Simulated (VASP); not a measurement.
# GaAs: quasiparticle gap under strain, part 2 of 4

How does the quasiparticle gap of GaAs follow strain, and does the starting functional get the slope right? The cell is of the zinc-blende type, one of the forms listed for this formula. The start is a cell from a database of measured crystal structures.

VASP 6.6.1, plane waves and PAW; the level of theory is named at each step.

So far, gap on the k-mesh (eV): step 3 (empty bands) 0.987.

### Step 4. G0W0

This step: G0W0 on r2SCAN; plane waves and PAW (As_GW, Ga_d_GW) (VASP 6.6.1).

G0W0 keeps orbitals and screening fixed and shifts each of the lowest NBANDSGW levels once.

INCAR

```
SYSTEM = GaAs
PREC = Accurate
ENCUT = 430
ISMEAR = 0
SIGMA = 0.01
LREAL = .FALSE.
METAGGA = R2SCAN
LASPH = .TRUE.
NBANDS = 192
ALGO = EVGW0
NELMGW = 1
ENCUTGW = 150
NOMEGA = 48
PRECFOCK = Fast
NBANDSGW = 24
LWAVE = .FALSE.
LCHARG = .FALSE.
```

POSCAR

```
GaAs
1.0
    0.0000000000      2.8268500000      2.8268500000
    2.8268500000      0.0000000000      2.8268500000
    2.8268500000      2.8268500000      0.0000000000
As Ga
1 1
Direct
    0.7500000000      0.7500000000      0.7500000000
    0.0000000000      0.0000000000      0.0000000000
```

KPOINTS

```
Automatic mesh
0
Gamma
6 6 6
0 0 0
```

The projector-augmented-wave data sets are As_GW and Ga_d_GW (PBE family, release 64).

Started as:

```bash
$ mpirun -np 8 vasp_std
```

What it wrote:

```text
[banner, memory and clock lines left out]
running    8 mpi-ranks, on    1 nodes
 distrk:  each k-point on    8 cores,    1 groups
 distr:  one band on    1 cores,    8 groups

 POSCAR found type information on POSCAR AsGa
 POSCAR found :  2 types and       2 ions
 [... a notice as in an earlier step ...]

 [... a notice as in an earlier step ...]

|                                                                             |
|           W    W    AA    RRRRR   N    N  II  N    N   GGGG   !!!           |
|           W    W   A  A   R    R  NN   N  II  NN   N  G    G  !!!           |
|           W    W  A    A  R    R  N N  N  II  N N  N  G       !!!           |
|           W WW W  AAAAAA  RRRRR   N  N N  II  N  N N  G  GGG   !            |
|           WW  WW  A    A  R   R   N   NN  II  N   NN  G    G                |
|           W    W  A    A  R    R  N    N  II  N    N   GGGG   !!!           |
|                                                                             |
|     The default for ENCUTGWSOFT is different in this version of VASP.       |
|     please manually set ENCUTGWSOFT =150 in the INCAR file.                 |
|                                                                             |

 LDA part: xc-table for (None), standard interpolation
 found WAVECAR, reading the header
 POSCAR, INCAR and KPOINTS ok, starting setup
 FFT: planning ... GRIDC
 FFT: planning ... GRID_SOFT
 FFT: planning ... GRID
 reading WAVECAR
 the WAVECAR file was read successfully
 initial charge from wavefunction
 available memory per node:     94.16 GB, setting MAXMEM to     96422

 The Fermi energy was updated, please check that it is located mid-gap
 values below the HOMO (VB) or above the LUMO (CB) will cause erroneous energies
 E-fermi :   4.0979

 calculate exact exchange contribution
 the WAVEDER file was read successfully
energies w=
    0.000    0.000    0.445    0.000    0.888    0.000    1.328    0.000
    1.762    0.000    2.190    0.000    2.611    0.000    3.025    0.000
    3.430    0.000    3.828    0.000    4.219    0.000    4.604    0.000
    4.983    0.000    5.358    0.000    5.729    0.000    6.099    0.000
    6.468    0.000    6.838    0.000    7.211    0.000    7.589    0.000
    7.973    0.000    8.366    0.000    8.770    0.000    9.187    0.000
    9.622    0.000   10.077    0.000   10.556    0.000   11.064    0.000
   11.607    0.000   12.193    0.000   12.828    0.000   13.523    0.000
   14.292    0.000   15.150    0.000   16.118    0.000   17.224    0.000
   18.504    0.000   20.007    0.000   21.804    0.000   23.994    0.000
   26.727    0.000   30.237    0.000   34.910    0.000   41.431    0.000
   51.150    0.000   67.140    0.000   98.219    0.000  184.251    0.000
 responsefunction array rank=     200
 LDA part: xc-table for (None), standard interpolation

 min. memory requirement per mpi rank    287.1 MB, per node   2296.8 MB

 allocating   6 responsefunctions rank=   200
 shmem allocating  48 responsefunctions rank=   200
 response function shared by NCSHMEM nodes    1
 Doing            6  frequencies on each core in blocks of           48
NQ=   1    0.0000    0.0000    0.0000,
|.........|.........|.........|.........|.........|.........|.........|.........
 performed        858000 updates of chi_q(r,r)
 total number of BLAS operations        196.26 Gflops
NQ=   2    0.1667    0.0000    0.0000,
|.........|.........|.........|.........|.........|.........|.........|.........
 performed       2343000 updates of chi_q(r,r)
 total number of BLAS operations        547.87 Gflops
NQ=   3    0.3333    0.0000    0.0000,
|.........|.........|.........|.........|.........|.........|.........|.........
 performed       3828000 updates of chi_q(r,r)
 total number of BLAS operations        945.90 Gflops
NQ=   4    0.5000    0.0000    0.0000,
|.........|.........|.........|.........|.........|.........|.........|.........
 performed       5092000 updates of chi_q(r,r)
 total number of BLAS operations       1273.65 Gflops
NQ=   5    0.1667    0.1667    0.0000,
|.........|.........|.........|.........|.........|.........|.........|.........
 performed       6577000 updates of chi_q(r,r)
 total number of BLAS operations       1663.02 Gflops
NQ=   6    0.3333    0.1667    0.0000,
|.........|.........|.........|.........|.........|.........|.........|.........
 performed       8855000 updates of chi_q(r,r)
 total number of BLAS operations       2320.97 Gflops
NQ=   7    0.5000    0.1667    0.0000,
|.........|.........|.........|.........|.........|.........|.........|.........
 performed      11133000 updates of chi_q(r,r)
 total number of BLAS operations       2978.92 Gflops
NQ=   8   -0.3333    0.1667    0.0000,
|.........|.........|.........|.........|.........|.........|.........|.........
 performed      13411000 updates of chi_q(r,r)
 total number of BLAS operations       3636.87 Gflops
NQ=   9   -0.1667    0.1667    0.0000,
|.........|.........|.........|.........|.........|.........|.........|.........
 performed      15394000 updates of chi_q(r,r)
 total number of BLAS operations       4174.05 Gflops
NQ=  10    0.3333    0.3333    0.0000,
|.........|.........|.........|.........|.........|.........|.........|.........
 performed      16879000 updates of chi_q(r,r)
 total number of BLAS operations       4621.36 Gflops
NQ=  11    0.5000    0.3333    0.0000,
|.........|.........|.........|.........|.........|.........|.........|.........
 performed      19157000 updates of chi_q(r,r)
 total number of BLAS operations       5293.23 Gflops
NQ=  12   -0.3333    0.3333    0.0000,
|.........|.........|.........|.........|.........|.........|.........|.........
 performed      21140000 updates of chi_q(r,r)
 total number of BLAS operations       5842.15 Gflops
NQ=  13    0.5000    0.5000    0.0000,
|.........|.........|.........|.........|.........|.........|.........|.........
 performed      22275000 updates of chi_q(r,r)
 total number of BLAS operations       6170.06 Gflops
NQ=  14    0.5000    0.3333    0.1667,
|.........|.........|.........|.........|.........|.........|.........|.........
 performed      24829000 updates of chi_q(r,r)
 total number of BLAS operations       6900.12 Gflops
NQ=  15   -0.3333    0.3333    0.1667,
|.........|.........|.........|.........|.........|.........|.........|.........
 performed      27236000 updates of chi_q(r,r)
 total number of BLAS operations       7624.91 Gflops
NQ=  16   -0.3333    0.5000    0.1667,
|.........|.........|.........|.........|.........|.........|.........|.........
 performed      29228000 updates of chi_q(r,r)
 total number of BLAS operations       8237.27 Gflops
 resolving degeneracies of screened two electron integrals

 calculate QP shifts <psi_nk| G(iteration)W_0 |psi_nk>: iteration 1
 entering main loop
```

Wall time 5.5 min (8 MPI ranks of AMD EPYC 7R43, shared host); peak memory 2.4 GiB.

Parts of OUTCAR (step 4):

```text
The static configuration has the point symmetry T_d .

 Found     16 irreducible k-points:

   k-points           NKPTS =     16   k-points in BZ     NKDIM =    216   number of bands    NBANDS=    192

   NELECT =      18.0000    total number of electrons

 E-fermi :   4.0979

 QP shifts <psi_nk| G(iteration)W_0 |psi_nk>: iteration 1
 for sc-GW calculations column KS-energies equals QP-energies in previous step
 and V_xc(KS)=  KS-energies - (<T + V_ion + V_H > + <T+V_H+V_ion>^1  + <V_x>^1)
 k-point   1 :       0.0000    0.0000    0.0000
  band No.  KS-energies  QP-energies   sigma(KS)   V_xc(KS)     V^pw_x(r,r')   Z            occupation Imag(sigma)
    ...
      6      -9.6029      -9.5723     -11.8567     -11.9041     -18.1167       0.6449       2.0000       0.8921
      7       3.6044       3.3018     -12.5634     -12.1713     -13.5080       0.7718       2.0000       0.0259
      8       3.6044       3.3018     -12.5634     -12.1713     -13.5080       0.7718       2.0000       0.0259
      9       3.6044       3.3018     -12.5634     -12.1713     -13.5080       0.7718       2.0000       0.0259
     10       4.5914       4.9278     -10.8163     -11.2468      -7.2661       0.7815       0.0000      -0.0820
     11       7.6428       7.7135      -9.8435      -9.9353      -5.6303       0.7698       0.0000      -0.0940
     12       7.6428       7.7135      -9.8435      -9.9353      -5.6303       0.7698       0.0000      -0.0940
     13       7.6428       7.7135      -9.8435      -9.9353      -5.6303       0.7698       0.0000      -0.0940
    ...

 k-point   2 :       0.1667    0.0000    0.0000
  band No.  KS-energies  QP-energies   sigma(KS)   V_xc(KS)     V^pw_x(r,r')   Z            occupation Imag(sigma)
    ...
      6      -9.2654      -9.2669     -12.1067     -12.1043     -18.2846       0.6543       2.0000       0.8667
      7       0.9074       0.6265     -12.0133     -11.6387     -13.5653       0.7499       2.0000       0.0457
      8       3.2121       2.8959     -12.3803     -11.9694     -13.3987       0.7693       2.0000       0.0281
      9       3.2121       2.8959     -12.3803     -11.9694     -13.3987       0.7693       2.0000       0.0281
     10       5.6119       5.8538     -10.4372     -10.7482      -6.7435       0.7776       0.0000      -0.0834
     11       8.2116       8.2843      -9.9739     -10.0690      -5.6159       0.7640       0.0000      -0.1019
     12       8.2116       8.2843      -9.9739     -10.0690      -5.6159       0.7640       0.0000      -0.1019
     13       8.6985       8.7475     -10.1523     -10.2167      -5.7685       0.7606       0.0000      -0.1114
    ...

 k-point   3 :       0.3333    0.0000    0.0000
  band No.  KS-energies  QP-energies   sigma(KS)   V_xc(KS)     V^pw_x(r,r')   Z            occupation Imag(sigma)
    ...
      6      -8.3980      -8.4422     -12.5768     -12.5113     -18.4989       0.6757       2.0000       0.7949
      7      -1.8895      -2.1905     -11.6460     -11.2275     -14.5272       0.7191       2.0000       0.1642
      8       2.6432       2.3073     -12.2298     -11.7904     -13.4339       0.7643       2.0000       0.0332
      9       2.6432       2.3073     -12.2298     -11.7904     -13.4339       0.7643       2.0000       0.0332
     10       5.1820       5.3717     -10.0979     -10.3405      -6.4479       0.7819       0.0000      -0.0858
     11       8.6509       8.6884      -9.7306      -9.7797      -5.2647       0.7624       0.0000      -0.1141
     12       8.6509       8.6884      -9.7306      -9.7797      -5.2647       0.7624       0.0000      -0.1141
     13      11.3866      11.3000      -9.6010      -9.4851      -4.3783       0.7482       0.0000      -0.2306
    ...

[... 7 parts as in an earlier step ...]

[... 5 further parts left out ...]
```

This step gave:

* quasiparticle gap on the mesh: 1.626 eV
* smallest direct quasiparticle gap on the mesh: 1.626 eV
* gap of the starting orbitals on the mesh: 0.9870 eV

GW takes the gap from 0.987 to 1.626 eV. Spin-orbit coupling is left out. The value holds for 192 bands, ENCUTGW = 150 eV and this mesh, and isn't shown to be converged in them.

### Step 5. Ground state of a strained cell, scale 0.94

This step: r2SCAN; plane waves and PAW (As_GW, Ga_d_GW) (VASP 6.6.1).

The volume is scaled by 0.94, at the same cutoff, mesh and band count, and the chain is run again.

INCAR

```
SYSTEM = GaAs
PREC = Accurate
ENCUT = 430
EDIFF = 1E-08
NELM = 100
ISMEAR = 0
SIGMA = 0.01
LREAL = .FALSE.
ALGO = Normal
METAGGA = R2SCAN
LASPH = .TRUE.
NBANDS = 15
LORBIT = 11
LWAVE = .TRUE.
LCHARG = .FALSE.
KPAR = 8
```

POSCAR

```
GaAs
1.0
    0.0000000000      2.7691429914      2.7691429914
    2.7691429914      0.0000000000      2.7691429914
    2.7691429914      2.7691429914      0.0000000000
As Ga
1 1
Direct
    0.7500000000      0.7500000000      0.7500000000
    0.0000000000      0.0000000000      0.0000000000
```

KPOINTS is that of step 4.

Started as:

```bash
$ mpirun -np 8 vasp_std
```

What it wrote:

```text
[banner, memory and clock lines left out]
running    8 mpi-ranks, on    1 nodes
 distrk:  each k-point on    1 cores,    8 groups
 distr:  one band on    1 cores,    1 groups

 POSCAR found type information on POSCAR AsGa
 POSCAR found :  2 types and       2 ions
 [... a notice as in an earlier step ...]

 [... a notice as in an earlier step ...]

 LDA part: xc-table for (None), standard interpolation
 POSCAR, INCAR and KPOINTS ok, starting setup
 FFT: planning ... GRIDC
 FFT: planning ... GRID_SOFT
 FFT: planning ... GRID
 WAVECAR not read
 entering main loop
       N       E                     dE             d eps       ncg     rms          rms(c)
DAV:   1     0.903980424051E+02    0.90398E+02   -0.97011E+03   536   0.136E+03
DAV:   2    -0.232480638331E+02   -0.11365E+03   -0.11018E+03   536   0.301E+02
DAV:   3    -0.292207516673E+02   -0.59727E+01   -0.59454E+01   627   0.683E+01
DAV:   4    -0.294165446444E+02   -0.19579E+00   -0.19575E+00   662   0.139E+01
DAV:   5    -0.294187326753E+02   -0.21880E-02   -0.21880E-02   656   0.112E+00    0.455E+00
DAV:   6    -0.270342207136E+02    0.23845E+01   -0.86014E-01   607   0.239E+01    0.272E+00
DAV:   7    -0.270094783722E+02    0.24742E-01   -0.26505E-01   655   0.106E+01    0.955E-01
DAV:   8    -0.270105984115E+02   -0.11200E-02   -0.16862E-02   797   0.233E+00    0.308E-01
DAV:   9    -0.270102567463E+02    0.34167E-03   -0.14030E-02   641   0.291E+00    0.845E-02
DAV:  10    -0.270098745703E+02    0.38218E-03   -0.21614E-03   634   0.124E+00    0.181E-02
DAV:  11    -0.270099011903E+02   -0.26620E-04   -0.11957E-04   731   0.209E-01    0.125E-02
DAV:  12    -0.270098879537E+02    0.13237E-04   -0.68749E-05   662   0.221E-01    0.359E-03
DAV:  13    -0.270098882824E+02   -0.32873E-06   -0.49633E-06   648   0.625E-02    0.466E-04
DAV:  14    -0.270098882798E+02    0.26566E-08   -0.96094E-08   645   0.352E-03
   1 F= -.27009888E+02 E0= -.27009888E+02  d E =-.104404E-27
 writing wavefunctions
```

Elapsed: 16 s, on 8 MPI ranks; peak memory 1.1 GiB; 2 min of CPU time.

OUTCAR, selected parts (step 5):

```text
   ENCUT  =  430.0 eV  31.60 Ry    5.62 a.u.   6.62  6.62  6.62*2*pi/ulx,y,z

   NELECT =      18.0000    total number of electrons

 E-fermi :   4.2789

 k-point     1 :       0.0000    0.0000    0.0000
  band No.  band energies     occupation
    ...
      5     -11.0330      2.00000
      6      -9.4822      2.00000
      7       4.2047      2.00000
      8       4.2047      2.00000
      9       4.2047      2.00000
     10       5.6977      0.00000
     11       8.2516      0.00000
     12       8.2518      0.00000
     13       8.2518      0.00000
     14      12.6752      0.00000
    ...

  Total        1.5033262      1.5033262      1.5033262     -0.0000000     -0.0000000     -0.0000000
  in kB       56.7149656     56.7149656     56.7149656     -0.0000000     -0.0000000     -0.0000000
  external PRESSURE =      56.7149656 kB  Pullay stress =       0.0000000 kB

 POSITION                                       TOTAL-FORCE (eV/Angst)
 -----------------------------------------------------------------------------------
      4.15371      4.15371      4.15371         0.000000      0.000000      0.000000
      0.00000      0.00000      0.00000        -0.000000     -0.000000     -0.000000
 -----------------------------------------------------------------------------------
    total drift:                               -0.000280     -0.000280     -0.000277

  FREE ENERGIE OF THE ION-ELECTRON SYSTEM (eV)
  ---------------------------------------------------
  free  energy   TOTEN  =       -27.0098882798 eV

  energy  without entropy=      -27.0098882798  energy(sigma->0) =      -27.00988828

[... 4 parts as in an earlier step ...]

[... 12 further parts left out ...]
```

This step gave:

| Property | Result |
| --- | --- |
| free energy (TOTEN) | -27.01 eV |
| Fermi energy | 4.279 eV |
| pressure | 5.671 GPa |
| gap on the k-mesh | 1.493 eV |
| least direct gap on the k-mesh | 1.493 eV |

The run ends at a pressure of 5.67 GPa.

### Step 6. Empty bands, scale 0.94

The empty bands are made again, for the run that follows.

INCAR

```
SYSTEM = GaAs
PREC = Accurate
ENCUT = 430
ISMEAR = 0
SIGMA = 0.01
LREAL = .FALSE.
METAGGA = R2SCAN
LASPH = .TRUE.
NBANDS = 192
ALGO = Exact
NELM = 1
LWAVE = .TRUE.
LCHARG = .FALSE.
LOPTICS = .TRUE.
NEDOS = 1000
CSHIFT = 0.1
```

POSCAR is that of step 5.

KPOINTS is that of step 5.

Started as:

```bash
$ mpirun -np 8 vasp_std
```

What it wrote:

```text
[... set-up lines as in an earlier step ...]
 entering main loop
       N       E                     dE             d eps       ncg     rms          rms(c)
DIA:   1    -0.270098881145E+02   -0.27010E+02    0.00000E+00     0   0.000E+00
   1 F= -.27009888E+02 E0= -.27009888E+02  d E =-.511886-113
 writing wavefunctions
 optical routines
 imaginary and real dielectric function
 direction            1
 direction            2
 direction            3
```

Elapsed: 22 s, on 8 MPI ranks; peak memory 1 GiB.

Parts of OUTCAR (step 6):

```text
  Total        1.5289718      1.5289718      1.5289718      0.0000000      0.0000000      0.0000000
  in kB       57.6824800     57.6824800     57.6824800      0.0000000      0.0000000      0.0000000
  external PRESSURE =      57.6824800 kB  Pullay stress =       0.0000000 kB

  FREE ENERGIE OF THE ION-ELECTRON SYSTEM (eV)
  ---------------------------------------------------
  free  energy   TOTEN  =       -27.0098881145 eV

  energy  without entropy=      -27.0098881145  energy(sigma->0) =      -27.00988811

[... 3 parts as in an earlier step ...]

[... 1 further part left out ...]
[key lines of the parts left out:]
E-fermi :   4.3633
```

(Continued in part 3 of 4.)

[Lines on the potential files, build, host, timing and source positions are cut from VASP's logs without a mark.]

[Logs are printed without paths, hosts, clocks, repeated set-up lines and the standing remarks that a program may print on its own settings, such as how far it seeks lower states.]

[Hosts, paths, dates, database ids (printed as entryN), source tags and the programs' standing remarks are cut or masked in the printed files.]

[Pressures printed for these runs are not shown converged in the cutoff: they can be off by several GPa and have the wrong sign.]

[In band tables of VASP the shares of atoms and orbitals are scaled to a sum of 1 inside the atoms' spheres.]
